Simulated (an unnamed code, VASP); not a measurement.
# Cross-check of ScIr3C between VASP and the unnamed code, part 3 of 3

One calculation is typed for both programs; each brings its own data sets. How far apart do they land? The cell is taken from a series of runs on this material, whose earlier steps may have relaxed, scaled, displaced or heated it; both programs get it as it stands.

VASP 6.6.1 and the unnamed code.

So far: The structure; VASP: zone-centre phonons, PBEsol.

### 3. The unnamed code: zone-centre phonons, PBEsol

Level of this step: the unnamed code beside VASP: Kohn-Sham DFT, plane waves, PBEsol (unnamed code).

The unnamed code runs on its PAW soft_1 files.

The same cell, functional, mesh and smearing now go to the unnamed code, which takes its cutoff from its data sets.

input.yaml reads:

```yaml
crystal:
  lattice:
    - [3.9281442248, 0.0, 0.0]
    - [0.0, 3.9281442248, 0.0]
    - [0.0, 0.0, 6.1401411953]
  atoms:
    - { symbol: Sc, position: [0.0, 0.0, 0.1427414251] }
    - { symbol: Ir, position: [0.5, 0.0, 0.8076593866] }
    - { symbol: Ir, position: [0.0, 0.0, 0.5216052936] }
    - { symbol: Ir, position: [0.0, 0.5, 0.8076593866] }
    - { symbol: C, position: [0.5, 0.5, 0.8437131932] }
kpoints:
  mp_grid: { grid: [10, 10, 6] }
hamiltonian:
  xc: pbesol
  pseudopotentials: { kind: paw, paw: { folder: soft_1 }, xc_functional: pbe }
scf:
  occupations: { method: methfessel_paxton, width: 0.2 }
output:
  eigenvalues: true
phonons:
  method: dfpt
```

The run is started by

```bash
$ dft run input.yaml --threads 4 --pin off --max-ram 10240MiB --backend cpu --events-out ev --progress --plain --runs-dir out
```

Numbers of over 12 decimals in the logs are rounded to 6 here.

Log:

```text
zone centre: on kpoints.mp_grid the ground state, and the responses unless they are solved on pairs of k-points, stand on 144 of the mesh's 600 k-points, reduced under 4 symmetry operations, with k and −k counted as one. Each operation leaves every solved displacement unchanged or reverses it
Engine: dft, x86_64-unknown-linux-gnu
Pseudopotentials: kind: paw
Pseudopotential: Sc, paw, valence charge 11, recommended cutoff 420 eV (normal), soft_1/Sc.paw
Pseudopotential: Ir, paw, valence charge 17, recommended cutoff 420 eV (normal), soft_1/Ir.paw
Pseudopotential: C, paw, valence charge 4, recommended cutoff 420 eV (normal), soft_1/C.paw
Functional definition: PBEsol
  exchange = pbesol_x
  correlation = pbesol_c
Crystal: 5 atoms, lattice volume = 94.744 Å³
Basis set: ecut = 420 eV, 1845 PW (Γ), exchange–correlation on 54×54×90 points (8 copies of the dense FFT grid, shifted against one another)
Bands: 40, of which v1, the nominal top of the filled ones, is band 33 counted from 1 (32 counted from 0)
Symmetry: 8 space group operations
k-points: 144 of 600 (irreducible under 4 space group operations, time reversal used)
Non-local potential: Sc, projectors of the file, l = 0: 3, l = 1: 2, l = 2: 3, l = 3: 1
Non-local potential: Ir, projectors of the file, l = 0: 3, l = 1: 2, l = 2: 2, l = 3: 1
Non-local potential: C, projectors of the file, l = 0: 2, l = 1: 2, l = 2: 1
PAW form: soft (Blöchl's): semilocal exchange-correlation on the pseudo side does not see the compensation charge
PAW frozen core: Sc, regenerated for the run's functional, and the local potential with it (the file was generated under x = pbe(κ = 0.804, μ = 0.219515), c = pbe(β = 0.066725))
PAW frozen core: Ir, regenerated for the run's functional, and the local potential with it (the file was generated under x = pbe(κ = 0.804, μ = 0.219515), c = pbe(β = 0.066725))
PAW frozen core: C, regenerated for the run's functional, and the local potential with it (the file was generated under x = pbe(κ = 0.804, μ = 0.219515), c = pbe(β = 0.066725))
PAW one-centre angular grid: Sc, 590 points (default); XC on 64 Gauss nodes
PAW one-centre angular grid: Ir, 590 points (default); XC on 64 Gauss nodes
PAW one-centre angular grid: C, 110 points (default); XC on 64 Gauss nodes
Initial density: superposition of atomic densities (chi_scale 0.1, normalization cell, long waves kept (reshape's long-wave potential 0.04 eV rms))
Initial wavefunctions: pseudopotential atomic-orbital guess
Functional: x = pbesol(κ = 0.804, μ = 0.123457), c = pbesol(β = 0.046)
SCF iter   1: F=—  HF=-37760.666628 eV  |F-HF|=—  |Δ(HF+E_count)|=         —  Δρ=1.40e-1  dr2=4.94e1  ethr=3.10e-3  ⟨swp⟩=5.1  Hψ=19832  notcnv=0
preconditioner: auto → LDOS  [metal: Δε(μ)=0.006 eV  Ē_g=5.017 eV  σ=0.200 eV  W_gap=0.03  n_scr=28 (ndim 8)  ℏωp=22.2 eV  f_vac=0.052  D(μ)=3.20/eV (n_scr^D=20)  β→1.0]
SCF iter   2: F=—  HF=-37760.009610 eV  |F-HF|=—  |Δ(HF+E_count)|=   6.57e-1  S|Δr|=    0.00e0  Δρ=1.00e-1  dr2=2.60e1  ethr=3.10e-3  ⟨swp⟩=4.0  Hψ=15022  notcnv=0  defer=24
SCF iter   3: F=—  HF=-37756.773147 eV  |F-HF|=—  |Δ(HF+E_count)|=    3.24e0  S|Δr|=    0.00e0  Δρ=4.06e-2  dr2=3.01e0  ethr=3.10e-3  ⟨swp⟩=3.8  Hψ=15330  notcnv=0  defer=186
SCF iter   4: F=—  HF=-37756.310136 eV  |F-HF|=—  |Δ(HF+E_count)|=   4.63e-1  S|Δr|=    0.00e0  Δρ=1.81e-2  dr2=8.71e-1  ethr=3.10e-3  ⟨swp⟩=2.5  Hψ=9165  notcnv=0  defer=188
SCF iter   5: F=—  HF=-37756.262652 eV  |F-HF|=—  |Δ(HF+E_count)|=   4.75e-2  S|Δr|=    0.00e0  Δρ=1.14e-2  dr2=3.79e-1  ethr=1.32e-3  ⟨swp⟩=2.3  Hψ=8597  notcnv=0  defer=188
SCF iter   6: F=—  HF=-37756.221255 eV  |F-HF|=—  |Δ(HF+E_count)|=   4.14e-2  S|Δr|=    0.00e0  Δρ=5.56e-3  dr2=7.67e-2  ethr=5.75e-4  ⟨swp⟩=1.7  Hψ=6699  notcnv=0  defer=174
SCF iter   7: F=—  HF=-37756.212096 eV  |F-HF|=—  |Δ(HF+E_count)|=   9.16e-3  S|Δr|=    0.00e0  Δρ=1.60e-3  dr2=6.23e-3  ethr=1.16e-4  ⟨swp⟩=1.8  Hψ=6288  notcnv=0  defer=172
SCF iter   8: F=—  HF=-37756.211079 eV  |F-HF|=—  |Δ(HF+E_count)|=   1.02e-3  S|Δr|=    0.00e0  Δρ=3.88e-4  dr2=1.80e-4  ethr=9.43e-6  ⟨swp⟩=2.0  Hψ=7827  notcnv=0  defer=172
SCF iter   9: F=—  HF=-37756.211040 eV  |F-HF|=—  |Δ(HF+E_count)|=   3.91e-5  S|Δr|=    0.00e0  Δρ=8.30e-5  dr2=7.88e-6  ethr=2.73e-7  ⟨swp⟩=2.0  Hψ=8473  notcnv=0  defer=172
SCF iter  10: F=—  HF=-37756.211039 eV  |F-HF|=—  |Δ(HF+E_count)|=   1.38e-6  S|Δr|=    0.00e0  Δρ=2.92e-5  dr2=9.23e-7  ethr=1.19e-8  ⟨swp⟩=2.0  Hψ=8470  notcnv=0  defer=172
SCF iter  11: F=—  HF=-37756.211039 eV  |F-HF|=—  |Δ(HF+E_count)|=   5.40e-7  S|Δr|=    0.00e0  Δρ=7.64e-6  dr2=6.41e-8  ethr=1.40e-9  ⟨swp⟩=2.0  Hψ=8503  notcnv=0  defer=182
SCF iter  12: F=—  HF=-37756.211039 eV  |F-HF|=—  |Δ(HF+E_count)|=   2.97e-8  S|Δr|=    0.00e0  Δρ=2.24e-6  dr2=7.95e-9  ethr=9.71e-11  ⟨swp⟩=2.0  Hψ=8351  notcnv=0  defer=182
SCF iter  13: F=—  HF=-37756.211039 eV  |F-HF|=—  |Δ(HF+E_count)|=   1.28e-9  S|Δr|=    0.00e0  Δρ=5.82e-7  dr2=3.75e-10  ethr=1.20e-11  ⟨swp⟩=2.0  Hψ=8475  notcnv=0  defer=182
SCF iter  14: F=—  HF=-37756.211039 eV  |F-HF|=—  |Δ(HF+E_count)|=  4.37e-11  S|Δr|=    0.00e0  Δρ=1.74e-7  dr2=3.20e-11  ethr=1.00e-12  ⟨swp⟩=2.0  Hψ=7747  notcnv=0  defer=182
SCF iter  15: F=-37756.211039 eV  HF=-37756.211039 eV  |F-HF|=7.28e-12  |Δ(HF+E_count)|=  7.28e-12  S|Δr|=    0.00e0  Δρ=5.43e-8  dr2=4.06e-12  ethr=1.00e-12  ⟨swp⟩=12.9  Hψ=28319  notcnv=0
SCF 1 converged in 15 iterations: F = -37756.211039 eV  dr2 = 4.06e-12
  greatest PAW one-centre occupation: 1.000 electrons in one spin orbital (limit 2), on the Ir atom at site 3 (counted from 0), in its partial waves of l = 0
DFPT response loops at Γ: preconditioner auto → Kerker (q_TF=auto, 2.569 Å⁻¹) (partly filled bands, converged f_vac=0.094); β = 1.00, the filter's whole step (`scf.mixing.beta` (0.50) is not read by the response loops under this deck's `scf.mixing.preconditioner`; to damp them name `kerker` or `kerker_dos`, under which they read `scf.mixing.beta`, and type it under 1.00, their step now; both keys bind the ground state too); Broyden in place of MSR1
SCF converged after 15 iterations
Stability not checked: this state was not tested for a lower state beside it, because cold or Methfessel-Paxton smearing, or corrected tetrahedra, fill the levels in a way that the test cannot read (fill_not_monotonic; see scf.lower_state_search)
Free energy (F): -37756.211039 eV
Harris-Foulkes:  -37756.211039 eV  (|F-HF|=7.28e-12)
Internal energy: -37756.212969 eV  (E = F + TS)
E sigma→0 (E₀):  -37756.211522 eV
Entropy (-TS):   0.001930 eV (0.386 meV/atom)
Fermi energy:    13.166386 eV
--- Per-component energies (eV) ---
  E_band       = -955.161498
  E_kinetic    = 1918.168545
  E_local      = -8223.467542  (includes V_loc(G=0)·N_el)
  E_nonlocal   = 749.648862
  E_hartree    = 3280.278977
  E_xc         = -816.313055
  E_vxc        = -928.494277  (∫ρ·V_xc dr)
  E_paw        = -28454.553495  (= ΣΔE_a)
  E_vpaw       = -1031.576307  (= ΣTr[D̂ρ^β])
  E_aug_tail   = 0.001171  (compensation charges beyond the density's cutoff)
  E_ewald      = -6210.922603
  E_core_change = 0.946170  (= ΣΔE_core)
  E_smearing   = 0.001930  (= −TS)
  E_closure    = -0.000000  (closes the sum)
  Σ components = -37756.211039   (vs F -37756.211039, Δ=0.00e0)
--- Band table (eV; the first three rows and the last of 144) ---
  k-point 0: bands = [... 29 lower, 12.5279, 12.5279, 12.5429, 12.7880, 12.9323, 13.9082, 14.2210, 14.8006, ... 3 higher]
  k-point 1: bands = [... 29 lower, 12.3333, 12.6937, 12.6937, 12.7768, 12.7780, 13.5452, 14.2210, 15.0941, ... 3 higher]
  k-point 2: bands = [... 29 lower, 12.1752, 12.4912, 12.7548, 13.0690, 13.0690, 13.1583, 14.2210, 15.2666, ... 3 higher]
  k-point 143: bands = [... 29 lower, 12.1157, 12.2557, 12.5203, 14.0529, 14.6595, 14.6632, 14.6632, 14.9084, ... 3 higher]
--- Phonons (Γ-DFPT): 9 representative perturbations + reference, on 144 of 600 k-points (Σ response iterations 34) ---
  k mesh reduced under 4 symmetry operations, with k and −k counted as one. Each operation leaves every solved displacement unchanged or reverses it
  ASR residual: 5.063e-5 → 0.000e0 eV/Å²; symmetrization residual: 4.114e-6 eV/Å²
  ASR residual per site (eV/Å²): 7.59e-6 2.76e-5 5.06e-5 2.76e-5 3.94e-6
  Γ frequencies (cm⁻¹): 0.00 0.00 0.00 40.89 40.89 89.80 89.80 113.60 152.25 152.25 161.86 226.84 268.93 581.53 581.53
  non-analytic LO–TO correction: not included (Born effective charges unavailable; polar crystals: no LO–TO splitting at Γ)
```

Elapsed: 2.2 min, on 4 threads of Intel Xeon Platinum 8488C (Sapphire Rapids), shared host; peak memory 1.8 GiB.

### 4. Side by side

Known differences besides the potentials themselves: the data sets hold 66 valence electrons in the unnamed code (on its PAW soft_1 files) and 42 in VASP; the cutoff is 420 eV in the unnamed code and 600 eV in VASP; the unnamed code makes its cores anew for this functional, VASP keeps those of its PBE data sets. Total energies have different zeros and are not compared.

The two programs side by side:

```tsv
quantity	unnamed code	VASP	difference
optical mode 1 to 2 (cm⁻¹)	40.9	41.8	-0.9
optical mode 3 to 4 (cm⁻¹)	89.8	88.0	+2.07 %
optical mode 5 (cm⁻¹)	113.6	111.7	+1.73 %
optical mode 6 to 7 (cm⁻¹)	152.2	153.1	-0.55 %
optical mode 8 (cm⁻¹)	161.9	163.4	-0.94 %
optical mode 9 (cm⁻¹)	226.8	217.8	+4.13 %
optical mode 10 (cm⁻¹)	268.9	280.1	-3.99 %
optical mode 11 to 12 (cm⁻¹)	581.5	623.0	-6.66 %
```

Modes are paired by rising frequency, not by their patterns, so a pair may set unlike modes beside each other; they are those without the splitting of longitudinal modes.

### 5. Results

```
r.m.s. difference of the optical zone-centre modes, each program's sorted by frequency (zone-centre phonons, PBEsol) : 17 cm⁻¹
difference in optical mode 11 to 12 (zone-centre phonons, PBEsol)                                                    : -6.7 %
```

In words: The r.m.s. difference of the optical zone-centre modes, each program's sorted by frequency is 17 cm⁻¹ (zone-centre phonons, PBEsol). The data sets hold unlike numbers of valence electrons (66 in the unnamed code and 42 in VASP), so part of the differences may come from the potentials. Among the rows given in per cent, the largest difference of the zone-centre phonons, PBEsol pair is in optical mode 11 to 12, -6.7 %. What causes the difference of the zone-centre phonons, PBEsol pair stays open here. How closely two codes agree says nothing of how well the functional describes the real material.

[Lines on the potential files, build, host, timing and source positions are cut from VASP's logs without a mark.]

[Logs are printed without paths, hosts, clocks, repeated set-up lines and the standing remarks that a program may print on its own settings, such as how far it seeks lower states.]

[Hosts, paths, dates, database ids (printed as entryN), source tags and the programs' standing remarks are cut or masked in the printed files.]

[VASP runs that did not converge can be left out without a line of their own.]
